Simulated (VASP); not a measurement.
# CaS (Oldhamite): thermal expansion, part 5 of 5

Wanted: volume, bulk modulus and heat capacity of CaS (Oldhamite) against temperature. The start is a cell from a database of measured crystal structures.

VASP 6.6.1; PBEsol; plane waves and PAW (Ca_sv, S).

So far. Step 10 (Static energy at fixed volume, volume scale 0.98): Little changed from the start: no atom moved by 0.005 Å and no cell edge by 0.1 %.

The database entry behind the starting cell differs from later determinations by our own check (0.1 to 0.3 % short, probably kX units), so it need not match the best structure at ambient conditions.

### 14. Static energy at fixed volume, volume scale 1.08

System of this step: CaS (Oldhamite). The structure is cubic, space group Fm-3m (No. 225). Conventional cell: a = 5.786 Å, b = 5.786 Å, c = 5.786 Å, α = 90.00°, β = 90.00°, γ = 90.00°. Nearest to Ca lie 6 S at 2.89 Å. S has 6 Ca at 2.89 Å nearest. Farther neighbours and most contacts between anions are not listed.

INCAR reads:

```
SYSTEM = CaS
PREC = Accurate
ENCUT = 400
EDIFF = 1E-08
NELM = 100
ISMEAR = 0
SIGMA = 0.05
LREAL = .FALSE.
ALGO = Normal
GGA = PS
NBANDS = 14
LORBIT = 11
LWAVE = .FALSE.
LCHARG = .FALSE.
KPAR = 12
IBRION = 2
NSW = 30
ISIF = 4
EDIFFG = -0.002
```

POSCAR reads:

```
CaS
1.0
    0.0000000000      2.8929749035      2.8929749035
    2.8929749035      0.0000000000      2.8929749035
    2.8929749035      2.8929749035      0.0000000000
Ca S
1 1
Direct
    0.0000000000      0.0000000000      0.0000000000
    0.5000000000      0.5000000000      0.5000000000
```

KPOINTS reads:

```
Automatic mesh
0
Gamma
10 10 10
0 0 0
```

Potentials, in the order of the species: Ca_sv and S (PBE family, release 64).

Launch:

```bash
mpirun -np 12 vasp_std
```

Output:

```text
[... set-up lines as in an earlier step ...]
 entering main loop
       N       E                     dE             d eps       ncg     rms          rms(c)
DAV:   1     0.943687394952E+02    0.94369E+02   -0.66318E+03  1316   0.878E+02
DAV:   2    -0.660691655993E+01   -0.10098E+03   -0.96172E+02  1622   0.237E+02
DAV:   3    -0.108878392817E+02   -0.42809E+01   -0.42506E+01  1754   0.472E+01
DAV:   4    -0.111066250254E+02   -0.21879E+00   -0.21858E+00  1976   0.937E+00
[...]
DAV:  12    -0.108681912156E+02   -0.13047E-06   -0.17205E-06  1858   0.927E-03    0.254E-03
DAV:  13    -0.108681910432E+02    0.17237E-06   -0.19126E-07  1720   0.393E-03    0.355E-04
DAV:  14    -0.108681910480E+02   -0.47846E-08   -0.54724E-09  1164   0.610E-04
   1 F= -.10868191E+02 E0= -.10868191E+02  d E =-.108682E+02
[...]
reached required accuracy - stopping structural energy minimisation
```

It took 2.6 s on 12 MPI ranks of Intel Xeon 6975P-C (Granite Rapids), shared host; peak memory 2 GiB; 24 s of CPU time.

From OUTCAR (step 14):

```text
  Total       -1.2174247     -1.2174247     -1.2174247      0.0000000      0.0000000      0.0000000
  in kB      -40.2799275    -40.2799275    -40.2799275      0.0000000      0.0000000      0.0000000
  external PRESSURE =     -40.2799275 kB  Pullay stress =       0.0000000 kB

 POSITION                                       TOTAL-FORCE (eV/Angst)
 -----------------------------------------------------------------------------------
      0.00000      0.00000      0.00000         0.000000      0.000000      0.000000
      2.89297      2.89297      2.89297        -0.000000     -0.000000     -0.000000
 -----------------------------------------------------------------------------------
    total drift:                                0.000000      0.000000      0.000000

  FREE ENERGIE OF THE ION-ELECTRON SYSTEM (eV)
  ---------------------------------------------------
  free  energy   TOTEN  =       -10.8681910480 eV

  energy  without entropy=      -10.8681910480  energy(sigma->0) =      -10.86819105

[... 2 parts as in an earlier step ...]

[... 2 further parts left out ...]
[key lines of the parts left out:]
E-fermi :   2.5286
```

### 15. The series together

Times are for 12 MPI ranks of Intel Xeon 6975P-C (Granite Rapids), shared host. The series side by side:

```csv
no.,volume scale,energy at zero smearing (eV),pressure (GPa),time,memory (GiB)
1,0.98,-10.91,1.302,3 s,2.0
2,1,-10.92,0.005772,4 s,2.0
3,1.02,-10.91,-1.164,2.8 s,2.0
4,1.04,-10.90,-2.218,2.6 s,2.0
5,1.06,-10.89,-3.170,3 s,2.0
6,1.08,-10.87,-4.028,2.6 s,2.0
```

### 16. Force constants in the supercell, volume scale 1.08

System of this step: CaS (Oldhamite). The cell holds 54 atoms: 27 Ca and 27 S. Cell: a = 12.274 Å, b = 12.274 Å, c = 12.274 Å, α = 60.0°, β = 60.0°, γ = 60.0°. It derives from CaS (Oldhamite), repeated 3×3×3.

INCAR reads:

```
SYSTEM = CaS
PREC = Accurate
ENCUT = 400
EDIFF = 1E-07
NELM = 100
ISMEAR = 0
SIGMA = 0.05
LREAL = Auto
ALGO = Normal
GGA = PS
LWAVE = .FALSE.
LCHARG = .FALSE.
KPAR = 4
IBRION = 6
NSW = 1
NFREE = 2
POTIM = 0.015
ISIF = 0
ADDGRID = .TRUE.
```

POSCAR reads:

```
CaS
1.0
    0.0000000000      8.6789247105      8.6789247105
    8.6789247105      0.0000000000      8.6789247105
    8.6789247105      8.6789247105      0.0000000000
Ca S
27 27
Direct
    0.0000000000      0.0000000000      0.0000000000
    0.0000000000      0.0000000000      0.3333333333
    0.0000000000      0.0000000000      0.6666666667
    0.0000000000      0.3333333333      0.0000000000
    0.0000000000      0.3333333333      0.3333333333
    0.0000000000      0.3333333333      0.6666666667
    0.0000000000      0.6666666667      0.0000000000
    0.0000000000      0.6666666667      0.3333333333
    0.0000000000      0.6666666667      0.6666666667
    0.3333333333      0.0000000000      0.0000000000
    0.3333333333      0.0000000000      0.3333333333
    0.3333333333      0.0000000000      0.6666666667
    0.3333333333      0.3333333333      0.0000000000
    0.3333333333      0.3333333333      0.3333333333
    0.3333333333      0.3333333333      0.6666666667
    0.3333333333      0.6666666667      0.0000000000
    0.3333333333      0.6666666667      0.3333333333
    0.3333333333      0.6666666667      0.6666666667
    0.6666666667      0.0000000000      0.0000000000
    0.6666666667      0.0000000000      0.3333333333
    0.6666666667      0.0000000000      0.6666666667
    0.6666666667      0.3333333333      0.0000000000
    0.6666666667      0.3333333333      0.3333333333
    0.6666666667      0.3333333333      0.6666666667
    0.6666666667      0.6666666667      0.0000000000
    0.6666666667      0.6666666667      0.3333333333
    0.6666666667      0.6666666667      0.6666666667
    0.1666666667      0.1666666667      0.1666666667
    0.1666666667      0.1666666667      0.5000000000
    0.1666666667      0.1666666667      0.8333333333
    0.1666666667      0.5000000000      0.1666666667
    0.1666666667      0.5000000000      0.5000000000
    0.1666666667      0.5000000000      0.8333333333
    0.1666666667      0.8333333333      0.1666666667
    0.1666666667      0.8333333333      0.5000000000
    0.1666666667      0.8333333333      0.8333333333
    0.5000000000      0.1666666667      0.1666666667
    0.5000000000      0.1666666667      0.5000000000
    0.5000000000      0.1666666667      0.8333333333
    0.5000000000      0.5000000000      0.1666666667
    0.5000000000      0.5000000000      0.5000000000
    0.5000000000      0.5000000000      0.8333333333
    0.5000000000      0.8333333333      0.1666666667
    0.5000000000      0.8333333333      0.5000000000
    0.5000000000      0.8333333333      0.8333333333
    0.8333333333      0.1666666667      0.1666666667
    0.8333333333      0.1666666667      0.5000000000
    0.8333333333      0.1666666667      0.8333333333
    0.8333333333      0.5000000000      0.1666666667
    0.8333333333      0.5000000000      0.5000000000
    0.8333333333      0.5000000000      0.8333333333
    0.8333333333      0.8333333333      0.1666666667
    0.8333333333      0.8333333333      0.5000000000
    0.8333333333      0.8333333333      0.8333333333
```

KPOINTS reads:

```
Automatic mesh
0
Gamma
2 2 2
0 0 0
```

Launch:

```bash
mpirun -np 12 vasp_std
```

Output:

```text
[... set-up lines as in an earlier step ...]
 entering main loop
       N       E                     dE             d eps       ncg     rms          rms(c)
DAV:   1     0.393402479422E+04    0.39340E+04   -0.17773E+05  1566   0.129E+03
DAV:   2     0.600023951898E+02   -0.38740E+04   -0.37707E+04  1800   0.407E+02
DAV:   3    -0.275207810460E+03   -0.33521E+03   -0.33218E+03  2079   0.101E+02
DAV:   4    -0.298029720820E+03   -0.22822E+02   -0.22777E+02  2547   0.255E+01
[...]
DAV:  15    -0.293441458529E+03    0.57312E-06   -0.13396E-06  1845   0.184E-03    0.797E-04
DAV:  16    -0.293441458669E+03   -0.13943E-06   -0.90147E-08  1143   0.562E-04    0.468E-04
DAV:  17    -0.293441458638E+03    0.30988E-07   -0.29584E-08  1062   0.367E-04
   1 F= -.29344146E+03 E0= -.29344146E+03  d E =-.106386E-17
[...]
2 F= -.29344098E+03 E0= -.29344098E+03  d E =-.119184E-15
[...]
3 F= -.29344098E+03 E0= -.29344098E+03  d E =-.390522E-15
[...]
4 F= -.29344096E+03 E0= -.29344096E+03  d E =-.541231E-15
[...]
5 F= -.29344097E+03 E0= -.29344097E+03  d E =-.580213E-15
 Finite differences progress:
  Degree of freedom:   2/  2
  Displacement:        2/  2
  Total:               4/  4
```

Elapsed: 11 min, on 12 MPI ranks; peak memory 14 GiB; 2.2 h of CPU time.

From OUTCAR (step 16):

```text
 POSITION                                       TOTAL-FORCE (eV/Angst)
 -----------------------------------------------------------------------------------
      0.00000      0.00000      0.00000         0.000029      0.001421      0.001421
      2.89297      2.89297      0.00000        -0.006526      0.000000     -0.000020
      5.78595      5.78595      0.00000         0.000039      0.001417     -0.001417
      2.89297      0.00000      2.89297        -0.006526     -0.000020      0.000000
      5.78595      2.89297      2.89297        -0.010725      0.000000      0.000000
      8.67892      5.78595      2.89297         0.001332      0.002202      0.000000
      5.78595      0.00000      5.78595         0.000039     -0.001417      0.001417
      8.67892      2.89297      5.78595         0.001332      0.000000      0.002202
     11.57190      5.78595      5.78595         0.000103      0.000023      0.000023
      0.00000      2.89297      2.89297        -0.012435      0.000000      0.000000
      2.89297      5.78595      2.89297        -0.006526      0.000020      0.000000
      5.78595      8.67892      2.89297         0.001395      0.002155      0.000000
      2.89297      2.89297      5.78595        -0.006526      0.000000      0.000020
      5.78595      5.78595      5.78595         0.000039      0.001417      0.001417
[...]
-----------------------------------------------------------------------------------
    total drift:                                0.000425     -0.000000     -0.000003

  FREE ENERGIE OF THE ION-ELECTRON SYSTEM (eV)
  ---------------------------------------------------
  free  energy   TOTEN  =      -293.4409674208 eV

  energy  without entropy=     -293.4409674208  energy(sigma->0) =     -293.44096742

[... 1 part as in an earlier step ...]

[... 2 further parts left out ...]
[key lines of the parts left out:]
E-fermi :   2.5979
```

### 17. Side by side

Times are for 12 MPI ranks of Intel Xeon 6975P-C (Granite Rapids), shared host. The runs compared:

```csv
no.,volume scale,free energy 300 (meV/atom),zero point energy (meV/atom),highest frequency (cm⁻¹),time,memory (GiB)
1,0.98,-2.121,38.09,322.9,12 min,14
2,1,-4.548,36.95,316.1,13 min,14
3,1.02,-7.204,35.75,309.2,12 min,14
4,1.04,-9.954,34.57,302.6,11 min,14
5,1.06,-12.40,33.52,296.7,12 min,14
6,1.08,-14.87,32.51,291.1,11 min,14
```

The runs together. Vibrational free energy against temperature; values in meV/atom:

```csv
temperature (K),0.98,1,1.02,1.04,1.06,1.08
0,38.1,36.9,35.8,34.6,33.5,32.5
40,38.0,36.9,35.7,34.5,33.4,32.4
80,37.1,35.8,34.6,33.3,32.2,31.1
120,34.2,32.8,31.4,29.9,28.6,27.3
160,29.2,27.6,26.0,24.3,22.8,21.2
200,22.3,20.5,18.6,16.6,14.8,13.0
240,13.6,11.6,9.38,7.10,5.07,3.03
280,3.47,1.18,-1.33,-3.92,-6.23,-8.55
320,-8.03,-10.6,-13.4,-16.3,-18.9,-21.5
360,-20.7,-23.6,-26.7,-29.9,-32.8,-35.7
400,-34.5,-37.6,-41.1,-44.6,-47.8,-51.0
440,-49.3,-52.7,-56.4,-60.3,-63.8,-67.3
480,-65.0,-68.6,-72.7,-76.9,-80.7,-84.5
520,-81.5,-85.4,-89.8,-94.4,-98.4,-103
560,-98.8,-103,-108,-113,-117,-121
600,-117,-121,-126,-132,-136,-141
640,-135,-140,-146,-151,-156,-161
680,-155,-160,-166,-171,-177,-182
720,-175,-180,-186,-192,-198,-203
760,-195,-201,-207,-214,-220,-225
800,-216,-222,-229,-236,-242,-248
840,-238,-244,-251,-258,-265,-271
```

### 18. Thermal expansion

This step: quasi-harmonic approximation, PBEsol, no electronic free energy; plane waves and PAW (VASP 6.6.1).

At each temperature the sum of static and vibrational free energy is fitted against volume; its minimum is the volume at that temperature.

Derived from the runs above.

This step gave:

```
volume expansion 300 : 45.48 1e-6/K
volume 300           : 22.79 Å³/atom
bulk modulus 300     : 57.84 GPa
heat capacity p 300  : 23.61 J/K/mol of atoms
static volume        : 22.44 Å³/atom
```

Table of volume by temperature:

temperature (K), volume (Å³/atom) and a bar from the least value:
```
        0       22.6 
       20       22.6 
       40       22.6 
       60       22.6 
       80       22.6 
      100       22.6 #
      120       22.6 #
      160       22.7 ##
      180       22.7 ###
      200       22.7 ####
      220       22.7 ####
      240       22.7 #####
      260       22.7 ######
      280       22.8 #######
      300       22.8 ########
      320       22.8 ########
      340       22.8 #########
      360       22.9 ##########
      380       22.9 ###########
      420       22.9 #############
      440       22.9 #############
      460       23.0 ##############
      480       23.0 ###############
      500       23.0 ################
      520       23.0 #################
      540       23.1 ##################
      560       23.1 ###################
      580       23.1 ####################
      600       23.1 #####################
      620       23.2 #####################
      640       23.2 ######################
      680       23.2 ########################
      700       23.2 #########################
      720       23.3 ##########################
      740       23.3 ###########################
      760       23.3 ############################
      780       23.3 #############################
      800       23.4 ##############################
```

The volume expansion coefficient by temperature:

```csv
temperature (K),volume expansion coefficient (1e-6/K)
40,4.73
60,10.4
80,17.4
100,24.3
120,29.5
140,33.3
160,36.3
180,38.6
200,40.3
220,41.8
240,42.9
260,43.9
280,44.8
300,45.5
320,46.1
340,46.7
360,47.2
380,47.6
400,48.1
440,48.8
460,49.2
480,49.5
500,49.8
520,50.1
540,50.4
560,50.8
580,51.1
600,51.3
620,51.6
640,51.9
660,52.2
680,52.4
700,52.7
720,52.9
740,53.2
760,53.5
780,53.7
800,53.8
```

Isothermal bulk modulus against temperature:

```csv
temperature (K),isothermal bulk modulus (GPa)
0,60.4
20,60.4
40,60.4
60,60.3
80,60.2
100,60.0
120,59.8
160,59.4
180,59.2
200,59.0
220,58.8
240,58.5
260,58.3
280,58.1
300,57.8
320,57.6
340,57.4
360,57.2
380,56.9
420,56.5
440,56.2
460,56.0
480,55.8
500,55.5
520,55.3
540,55.1
560,54.8
580,54.6
600,54.4
620,54.1
640,53.9
680,53.4
700,53.2
720,53.0
740,52.7
760,52.5
780,52.3
800,52.0
```

Heat capacity against temperature; values in J/K/mol of atoms:

```csv
temperature (K),Cp,Cv
0,0,0
20,0.272,0.272
40,2.35,2.35
60,6.24,6.23
80,10.3,10.2
100,13.6,13.5
120,16.1,16.0
160,19.4,19.2
180,20.5,20.3
200,21.3,21.1
220,22.0,21.7
240,22.5,22.2
260,22.9,22.5
280,23.3,22.9
300,23.6,23.1
320,23.9,23.3
340,24.1,23.5
360,24.3,23.7
380,24.5,23.8
420,24.8,24.0
440,24.9,24.1
460,25.0,24.2
480,25.1,24.2
500,25.2,24.3
520,25.3,24.3
540,25.4,24.4
560,25.5,24.4
580,25.6,24.5
600,25.7,24.5
620,25.8,24.5
640,25.8,24.5
680,26.0,24.6
700,26.1,24.6
720,26.1,24.6
740,26.2,24.7
760,26.3,24.7
780,26.3,24.7
800,26.4,24.7
```

### 19. Summary of results

| Property | Result |
| --- | --- |
| volume expansion at 300 K | 45.5 1e-6/K |
| volume at 300 K | 22.8 Å³/atom |
| bulk modulus at 300 K | 57.8 GPa |
| heat capacity at constant pressure, 300 K | 23.6 J/K/mol of atoms |

**Reading.** The volume grows by 45.5 millionths per kelvin at 300 K, and lies 1.6 % above the static minimum there. The vibrational free energies scatter by 0.09 meV/atom about their fit near 300 K. A fit linear in ln V would give 45.7 millionths per kelvin and 58.4 GPa at 300 K, which shows how far the choice of fit matters. Phonon-phonon terms beyond the change with volume are left out, and the supercell is small, so the curves are least sure at high temperature.

[Lines on the potential files, build, host, timing and source positions are cut from VASP's logs without a mark.]

[Logs are printed without paths, hosts, clocks, repeated set-up lines and the standing remarks that a program may print on its own settings, such as how far it seeks lower states.]

[Hosts, paths, dates, database ids (printed as entryN), source tags and the programs' standing remarks are cut or masked in the printed files.]

[In band tables of VASP the shares of atoms and orbitals are scaled to a sum of 1 inside the atoms' spheres.]
